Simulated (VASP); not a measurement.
# TlBi2 (P6/mmm) in VASP: further runs

Runs on TlBi2. Level: PBEsol. Tasks: single point.

Everything below comes from runs of VASP 6.6.1. Logs are shortened: lines on timing, memory, paths and dates and some standing lists are left out, and cuts for length are marked.

## 1. The cell of the first run

It takes space group P6/mmm (No. 191, hexagonal). The conventional cell has a = 5.709 Å, b = 5.709 Å, c = 3.394 Å, α = 90.00°, β = 90.00°, γ = 120.00°. Tl (site symmetry 6/mmm) has 2 Tl at 3.39 Å and 12 Bi at 3.71 Å within 4.5 Å. Within 4.3 Å of Bi (site symmetry -6m2) lie 5 Bi at 3.30 to 3.39 Å and 6 Tl at 3.71 Å.

## 2. Single point, PBEsol

INCAR reads:

```
SYSTEM = TlBi2
ALGO = Normal
EDIFF = 1E-6
ENCUT = 520
GGA = PS
ISIF = 2
ISMEAR = 0
LASPH = .True.
LCHARG = .True.
LELF = .True.
LREAL = .False.
LVHAR = .True.
LWAVE = .False.
NBANDS = 28
NELM = 80
PREC = Accurate
SIGMA = 0.1
```

KPOINTS reads:

```
k-points
0
Gamma
  7 7 10
  0 0 0
```

POSCAR reads:

```
TlBi2
1.0
    5.7086645000      0.0000000000      0.0000000000
   -2.8543322500      4.9438484800      0.0000000000
    0.0000000000      0.0000000000      3.3937555800
Tl Bi
1 2
Direct
    0.0000000000      0.0000000000      0.0000000000
    0.6666666706      0.3333333306      0.5000000000
    0.3333333294      0.6666666694      0.5000000000
```

Potentials or basis: VASP PAW PBE potentials, release 64 (Tl_d, Bi_d).

Launch:

```console
$ cat potpaw_PBE.64/Tl_d/POTCAR potpaw_PBE.64/Bi_d/POTCAR > POTCAR
$ mpirun -np 1 vasp_std > vasp.out
```

OUTCAR:

```text
SYSTEM = TlBi2
   EDIFF = 1E-6
   ENCUT = 520
   GGA = PS
   ISIF = 2
   ISMEAR = 0
   LASPH = .True.
   LREAL = .False.
   NELM = 80
   PREC = Accurate

 ion  position               nearest neighbor table
   1  0.000  0.000  0.000-   2 3.71   3 3.71   2 3.71   3 3.71   3 3.71   3 3.71   2 3.71   2 3.71
                             2 3.71   2 3.71   3 3.71   3 3.71
   2  0.667  0.333  0.500-   3 3.30   3 3.30   3 3.30   1 3.71   1 3.71   1 3.71   1 3.71   1 3.71
                             1 3.71
   3  0.333  0.667  0.500-   2 3.30   2 3.30   2 3.30   1 3.71   1 3.71   1 3.71   1 3.71   1 3.71
                             1 3.71

  LATTYP: Found a hexagonal cell.
 ALAT       =     5.7086645000
 C/A-ratio  =     0.5944920357

  Lattice vectors:

 A1 = (   5.7086645000,   0.0000000000,   0.0000000000)
 A2 = (  -2.8543322500,   4.9438484800,   0.0000000000)
 A3 = (   0.0000000000,   0.0000000000,   3.3937555800)

Analysis of symmetry for initial positions (statically):
=====================================================================
 Subroutine PRICEL returns:
 Original cell was already a primitive cell.

 Routine SETGRP: Setting up the symmetry group for a
 hexagonal supercell.

 Subroutine GETGRP returns: Found 24 space group operations
 (whereof 24 operations were pure point group operations)
 out of a pool of 24 trial point group operations.

The static configuration has the point symmetry D_6h.

Analysis of symmetry for dynamics (positions and initial velocities):
=====================================================================
 Subroutine PRICEL returns:
 Original cell was already a primitive cell.

 Routine SETGRP: Setting up the symmetry group for a
 hexagonal supercell.

 Subroutine GETGRP returns: Found 24 space group operations
 (whereof 24 operations were pure point group operations)
 out of a pool of 24 trial point group operations.

The dynamic configuration has the point symmetry D_6h.

 Subroutine INISYM returns: Found 24 space group operations
 (whereof 24 operations are pure point group operations),
 and found     1 'primitive' translations

----------------------------------------------------------------------------------------

                                     Primitive cell

  volume of cell :      95.7812

  direct lattice vectors                    reciprocal lattice vectors
     5.708664500  0.000000000  0.000000000     0.175172319  0.101135786  0.000000000
    -2.854332250  4.943848480  0.000000000     0.000000000  0.202271571  0.000000000
     0.000000000  0.000000000  3.393755580     0.000000000  0.000000000  0.294658816

  length of vectors
     5.708664500  5.708664501  3.393755580     0.202271571  0.202271571  0.294658816

  position of ions in fractional coordinates (direct lattice)
     0.000000000  0.000000000  0.000000000
     0.666666671  0.333333331  0.500000000
     0.333333329  0.666666669  0.500000000

  ion indices of the primitive-cell ions
   primitive index   ion index
                 1           1
                 2           2
                 3           3

----------------------------------------------------------------------------------------

 KPOINTS: k-points

Automatic generation of k-mesh.
 Grid dimensions read from file:
 generate k-points for:    7    7   10

 Generating k-lattice:

  Cartesian coordinates                     Fractional coordinates (reciprocal lattice)
     0.025024617  0.014447969  0.000000000     0.142857143  0.000000000  0.000000000
     0.000000000  0.028895939  0.000000000     0.000000000  0.142857143  0.000000000
     0.000000000  0.000000000  0.029465882     0.000000000  0.000000000  0.100000000

  Length of vectors
     0.028895939  0.028895939  0.029465882

  Shift w.r.t. Gamma in fractional coordinates (k-lattice)
     0.000000000  0.000000000  0.000000000

 Subroutine IBZKPT returns following result:
 ===========================================

 Found     48 irreducible k-points:

 Following reciprocal coordinates:
            Coordinates               Weight
  0.000000  0.000000  0.000000      1.000000
  0.142857  0.000000  0.000000      6.000000
  0.285714  0.000000  0.000000      6.000000
  0.428571  0.000000  0.000000      6.000000
  0.142857  0.142857  0.000000      6.000000
  0.285714  0.142857  0.000000     12.000000
[... 16 lines left out ...]
  0.428571  0.142857  0.200000     12.000000
  0.285714  0.285714  0.200000     12.000000
 [... further k-points ...]
   k-points           NKPTS =     48   k-points in BZ     NKDIM =     48   number of bands    NBANDS=     28
   number of dos      NEDOS =    301   number of ions     NIONS =      3
   total plane-waves  NPLWV =  49392
   dimension x,y,z NGX =    42 NGY =   42 NGZ =   28
   dimension x,y,z NGXF=    84 NGYF=   84 NGZF=   56
   ions per type =               1   2
   NGX,Y,Z   is equivalent  to a cutoff of  12.23, 12.23, 13.72 a.u.
   NGXF,Y,Z  is equivalent  to a cutoff of  24.46, 24.46, 27.43 a.u.
 SYSTEM =  TlBi2
   PREC   = accura    normal or accurate (medium, high low for compatibility)
   ISTART =      0    job   : 0-new  1-cont  2-samecut
   ICHARG =      2    charge: 1-file 2-atom 10-const
   ISPIN  =      1    spin polarized calculation?
   LNONCOLLINEAR =      F non collinear calculations
   LSORBIT =      F    spin-orbit coupling
   LASPH  =      T    aspherical Exc in radial PAW
   ENCUT  =  520.0 eV  38.22 Ry    6.18 a.u.  10.61 10.61  6.31*2*pi/ulx,y,z
   NELM   =     80;   NELMIN=  2; NELMDL= -5     # of ELM steps
   EDIFF  = 0.1E-05   stopping-criterion for ELM
   LREAL  =      F    real-space projection
   EDIFFG = 0.1E-04   stopping-criterion for IOM
   NSW    =      0    number of steps for IOM
   IBRION =     -1    ionic relax: 0-MD 1-quasi-New 2-CG
   NFREE  =      0    steps in history (QN), initial steepest desc. (CG)
   ISIF   =      2    stress and relaxation
   ISYM   =      2    0-nonsym 1-usesym 2-fastsym
   POTIM  = 0.5000    time-step for ionic-motion
   TEBEG  =    0.0;   TEEND  =   0.0 temperature during run
   PSTRESS=    0.0 pullay stress
   NELECT =      43.0000    total number of electrons
   NUPDOWN=      -1.0000    fix difference up-down
   EMIN   =  10.00;   EMAX   =-10.00  energy-range for DOS
   EFERMI =   0.00;   METHOD = LEGACY
   ISMEAR =     0;   SIGMA  =   0.10  broadening in eV -4-tet -1-fermi 0-gaus
   EFERMI_NEDOS =   21; number of points for ismear=-14 and -15
   IALGO  =     38    algorithm
   IMIX   =      4    mixing-type and parameters
     AMIX     =   0.40;   BMIX     =  1.00
     AMIX_MAG =   1.60;   BMIX_MAG =  1.00
  volume/ion in A,a.u.               =      31.93       215.45
  Fermi-wavevector in a.u.,A,eV,Ry     =   1.253538  2.368844 21.379624  1.571358
  Thomas-Fermi vector in A             =   2.387386
   LORBIT       =      0    0 simple, 1 ext, 2 COOP (PROOUT), +10 PAW based schemes
   GGA     = PS    functional components
   LHFCALC =     F    Hartree Fock is set to
   AEXX    =    0.0000 exact exchange contribution
   IVDW    =     0    specifies the selected vdW correction
   LEPSILON=     F    determine dielectric tensor
   LRPA    =     F    only Hartree local field effects (RPA)
 non-spin polarized calculation
 Gauss-broadening in eV      SIGMA  =   0.10
  energy-cutoff  :      520.00
  volume of cell :       95.78
 maximum number of plane-waves:      2641
   NGX = 21   NGY = 21   NGZ = 13

 number of electron      42.9999997 magnetization

 Free energy of the ion-electron system (eV)
  ---------------------------------------------------
  ext. energy  EPLUGINS =         0.00000000
  ---------------------------------------------------
  free energy    TOTEN  =       -11.31829737 eV

  energy without entropy =      -11.30926573  energy(sigma->0) =      -11.31378155

 E-fermi :   6.7685     XC(G=0): -10.1350

 val. band max:        6.7664532051   @ k =   0.2857   0.2857   0.3000
 cond. band min:       6.7877182262   @ k =   0.2857   0.2857   0.5000
 fundamental gap:      0.0212650211
 Fermi energy:         6.7685296864

 k-point     1 :       0.0000    0.0000    0.0000
  band No.  band energies     occupation
      1     -16.1505      2.00000
      2     -16.0818      2.00000
      3     -16.0818      2.00000
      4     -16.0507      2.00000
      5     -15.9987      2.00000
      6     -15.9987      2.00000
[... 20 lines left out ...]
     27      13.2882      0.00000
     28      15.4709      0.00000

 k-point     2 :       0.1429    0.0000    0.0000
  band No.  band energies     occupation
      1     -16.1494      2.00000
      2     -16.0959      2.00000
      3     -16.0923      2.00000
      4     -16.0440      2.00000
      5     -15.9991      2.00000
      6     -15.9965      2.00000
[... 20 lines left out ...]
     27      13.4014      0.00000
     28      15.1575      0.00000

 k-point     3 :       0.2857    0.0000    0.0000
  band No.  band energies     occupation
      1     -16.1465      2.00000
      2     -16.1168      2.00000
      3     -16.1101      2.00000
      4     -16.0399      2.00000
      5     -16.0007      2.00000
      6     -15.9916      2.00000
[... 20 lines left out ...]
     27      13.6610      0.00000
     28      14.5451      0.00000

 k-point     4 :       0.4286    0.0000    0.0000
  band No.  band energies     occupation
      1     -16.1425      2.00000
      2     -16.1314      2.00000
      3     -16.1215      2.00000
      4     -16.0395      2.00000
      5     -16.0020      2.00000
      6     -15.9863      2.00000
[... 20 lines left out ...]
     27      14.0137      0.00000
     28      14.0641      0.00000

 k-point     5 :       0.1429    0.1429    0.0000
  band No.  band energies     occupation
      1     -16.1475      2.00000
      2     -16.1097      2.00000
      3     -16.1083      2.00000
      4     -16.0379      2.00000
      5     -16.0005      2.00000
      6     -15.9928      2.00000
[... 20 lines left out ...]
     27      13.5695      0.00000
     28      14.6804      0.00000

 k-point     6 :       0.2857    0.1429    0.0000
  band No.  band energies     occupation
      1     -16.1445      2.00000
      2     -16.1263      2.00000
      3     -16.1213      2.00000
      4     -16.0329      2.00000
      5     -16.0022      2.00000
      6     -15.9866      2.00000
[... 463 lines left out ...]
      5     -16.0158      2.00000
      6     -15.9851      2.00000
[... 20 lines left out ...]
     27      11.9901      0.00000
     28      13.9633      0.00000

 k-point    22 :       0.2857    0.1429    0.2000
  band No.  band energies     occupation
      1     -16.1272      2.00000
      2     -16.1028      2.00000
      3     -16.0842      2.00000
      4     -16.0260      2.00000
      5     -16.0092      2.00000
      6     -15.9864      2.00000
[... 20 lines left out ...]
     27      11.3582      0.00000
     28      13.9317      0.00000

 k-point    23 :       0.4286    0.1429    0.2000
  band No.  band energies     occupation
      1     -16.1338      2.00000
      2     -16.1064      2.00000
      3     -16.0833      2.00000
      4     -16.0268      2.00000
      5     -16.0050      2.00000
      6     -15.9873      2.00000
[... 20 lines left out ...]
     27      11.1675      0.00000
     28      13.7064      0.00000

 k-point    24 :       0.2857    0.2857    0.2000
  band No.  band energies     occupation
      1     -16.1395      2.00000
      2     -16.0967      2.00000
      3     -16.0886      2.00000
      4     -16.0278      2.00000
      5     -16.0007      2.00000
      6     -15.9890      2.00000
[... 20 lines left out ...]
     27      11.3971      0.00000
     28      14.7528      0.00000

 [... further k-points ...]

------------------------ aborting loop because EDIFF is reached ----------------------------------------

  FORCE on cell =-STRESS in cart. coord.  units (eV):
  Direction    XX          YY          ZZ          XY          YZ          ZX
  --------------------------------------------------------------------------------------
  -------------------------------------------------------------------------------------
  Total       -1.1796696     -1.1796696     -0.9089729     -0.0000000      0.0000000     -0.0000000
  in kB      -19.7328920    -19.7328920    -15.2048203     -0.0000000      0.0000000     -0.0000000
  external PRESSURE =     -18.2235347 kB  Pullay stress =       0.0000000 kB

 VOLUME and BASIS-vectors are now :
 -----------------------------------------------------------------------------
  energy-cutoff  :      520.00
  volume of cell :       95.78
      direct lattice vectors                 reciprocal lattice vectors
     5.708664500  0.000000000  0.000000000     0.175172319  0.101135786  0.000000000
    -2.854332250  4.943848480  0.000000000     0.000000000  0.202271571  0.000000000
     0.000000000  0.000000000  3.393755580     0.000000000  0.000000000  0.294658816

 POSITION                                       TOTAL-FORCE (eV/Angst)
 -----------------------------------------------------------------------------------
      0.00000      0.00000      0.00000        -0.000000      0.000000      0.000000
      2.85433      1.64795      1.69688        -0.000000      0.000000      0.000000
     -0.00000      3.29590      1.69688         0.000000      0.000000      0.000000
 -----------------------------------------------------------------------------------
    total drift:                                0.000000     -0.000000     -0.000000

  FREE ENERGIE OF THE ION-ELECTRON SYSTEM (eV)
  ---------------------------------------------------
  free  energy   TOTEN  =       -11.3182973728 eV

  energy  without entropy=      -11.3092657294  energy(sigma->0) =      -11.31378155
```

Wall time 45 s (1 thread of Intel Xeon 6975P-C (Granite Rapids), shared host); peak memory 0.28 GiB.

What came out:

```
Free energy            : -11.3183 eV
Pressure               : -1.8 GPa
Band gap on the k mesh : zero (an odd number of electrons rules out a gap without spin polarisation)
```

Caveat: the PAW data sets were made with another functional, which shifts forces and pressure a little; spin-orbit coupling is left out, which moves the levels of the heavy elements.

## 3. Single point, PBEsol

INCAR reads:

```
SYSTEM = TlBi2
ALGO     = Normal         ! electronic algorithm
EDIFF    = 1E-7           ! SCF threshold, eV
ENCUT    = 520            ! plane-wave cutoff, eV
GGA      = PS             ! functional
ISIF     = 2              ! what is computed and relaxed
ISMEAR   = 0              ! smearing method
LASPH    = .True.         ! aspherical terms in the spheres
LCHARG   = .False.        ! write CHGCAR
LREAL    = .False.        ! projectors in reciprocal space
LWAVE    = .False.        ! write WAVECAR
NBANDS   = 28             ! bands
NELM     = 100            ! most SCF steps
PREC     = Accurate       ! precision mode
SIGMA    = 0.05           ! smearing width, eV
```

KPOINTS is that of step 2.

POSCAR is that of step 2.

Potentials or basis: VASP PAW PBE potentials, release 64 (Tl_d, Bi_d).

Launch:

```console
$ cat potpaw_PBE.64/Tl_d/POTCAR potpaw_PBE.64/Bi_d/POTCAR > POTCAR
$ mpirun -np 1 vasp_std > vasp.out
```

OUTCAR:

```text
SYSTEM = TlBi2
   EDIFF = 1E-7
   ENCUT = 520
   GGA = PS
   ISIF = 2
   ISMEAR = 0
   LASPH = .True.
   LREAL = .False.
   NELM = 100
   PREC = Accurate

 ion  position               nearest neighbor table
   1  0.000  0.000  0.000-   2 3.71   3 3.71   2 3.71   3 3.71   3 3.71   3 3.71   2 3.71   2 3.71
                             2 3.71   2 3.71   3 3.71   3 3.71
   2  0.667  0.333  0.500-   3 3.30   3 3.30   3 3.30   1 3.71   1 3.71   1 3.71   1 3.71   1 3.71
                             1 3.71
[... 944 lines left out ...]
  FORCE on cell =-STRESS in cart. coord.  units (eV):
  Direction    XX          YY          ZZ          XY          YZ          ZX
  --------------------------------------------------------------------------------------
  -------------------------------------------------------------------------------------
  Total       -1.1838081     -1.1838081     -0.8979689      0.0000000      0.0000000      0.0000000
  in kB      -19.8021183    -19.8021183    -15.0207509      0.0000000      0.0000000      0.0000000
  external PRESSURE =     -18.2083292 kB  Pullay stress =       0.0000000 kB

 VOLUME and BASIS-vectors are now :
 -----------------------------------------------------------------------------
  energy-cutoff  :      520.00
  volume of cell :       95.78
      direct lattice vectors                 reciprocal lattice vectors
     5.708664500  0.000000000  0.000000000     0.175172319  0.101135786  0.000000000
    -2.854332250  4.943848480  0.000000000     0.000000000  0.202271571  0.000000000
     0.000000000  0.000000000  3.393755580     0.000000000  0.000000000  0.294658816

 POSITION                                       TOTAL-FORCE (eV/Angst)
 -----------------------------------------------------------------------------------
      0.00000      0.00000      0.00000        -0.000000      0.000000      0.000000
      2.85433      1.64795      1.69688         0.000000     -0.000000      0.000000
     -0.00000      3.29590      1.69688        -0.000000      0.000000      0.000000
 -----------------------------------------------------------------------------------
    total drift:                                0.000000     -0.000000     -0.000000

  FREE ENERGIE OF THE ION-ELECTRON SYSTEM (eV)
  ---------------------------------------------------
  free  energy   TOTEN  =       -11.3143805882 eV

  energy  without entropy=      -11.3110319986  energy(sigma->0) =      -11.31270629
```

OSZICAR:

```text
N       E                     dE             d eps       ncg     rms          rms(c)
DAV:   1     0.420961432612E+03    0.42096E+03   -0.22319E+04  2688   0.172E+03
DAV:   2     0.252933110427E+02   -0.39567E+03   -0.38791E+03  2708   0.471E+02
DAV:   3    -0.100509546808E+02   -0.35344E+02   -0.34803E+02  3140   0.153E+02
DAV:   4    -0.112959724916E+02   -0.12450E+01   -0.12408E+01  3008   0.291E+01
DAV:   5    -0.113571246614E+02   -0.61152E-01   -0.61144E-01  3724   0.622E+00    0.201E+00
DAV:   6    -0.113214243705E+02    0.35700E-01   -0.82337E-02  3020   0.247E+00    0.142E+00
DAV:   7    -0.113147196251E+02    0.67047E-02   -0.36362E-02  2928   0.164E+00    0.550E-01
DAV:   8    -0.113143863272E+02    0.33330E-03   -0.36403E-03  2964   0.466E-01    0.506E-02
DAV:   9    -0.113143796087E+02    0.67185E-05   -0.29529E-04  3412   0.108E-01    0.184E-02
DAV:  10    -0.113143819449E+02   -0.23362E-05   -0.40960E-05  3092   0.635E-02    0.771E-03
DAV:  11    -0.113143809480E+02    0.99692E-06   -0.75187E-06  2964   0.214E-02    0.443E-03
DAV:  12    -0.113143806268E+02    0.32118E-06   -0.92854E-07  2476   0.544E-03    0.495E-04
DAV:  13    -0.113143805882E+02    0.38575E-07   -0.54947E-08  1572   0.202E-03
   1 F= -.11314381E+02 E0= -.11312706E+02  d E =-.334859E-02
```

stdout:

```text
POSCAR found type information on POSCAR TlBi
 POSCAR found :  2 types and       3 ions
 scaLAPACK will be used
 -----------------------------------------------------------------------------
|                                                                             |
|                                                                             |
|     You enforced a specific xc type in the INCAR file but a different       |
|     I HOPE YOU KNOW WHAT YOU ARE DOING!                                     |
|                                                                             |
 -----------------------------------------------------------------------------

 LDA part: xc-table for (Slater+PW92), standard interpolation
 POSCAR, INCAR and KPOINTS ok, starting setup
 FFT: planning ... GRIDC
 FFT: planning ... GRID_SOFT
 FFT: planning ... GRID
 WAVECAR not read
 entering main loop
```

It took 52 s on 1 thread of Intel Xeon 6975P-C (Granite Rapids), shared host; peak memory 0.28 GiB.

What came out:

```yaml
Free_energy: -11.3144 eV
Pressure: -1.8 GPa
Band_gap_on_the_k_mesh: zero (an odd number of electrons rules out a gap without spin polarisation)
```

Caveat: the PAW data sets were made with another functional, which shifts forces and pressure a little; spin-orbit coupling is left out, which moves the levels of the heavy elements.

The gap in the log of VASP goes by the Fermi energy; the results here count the filled bands.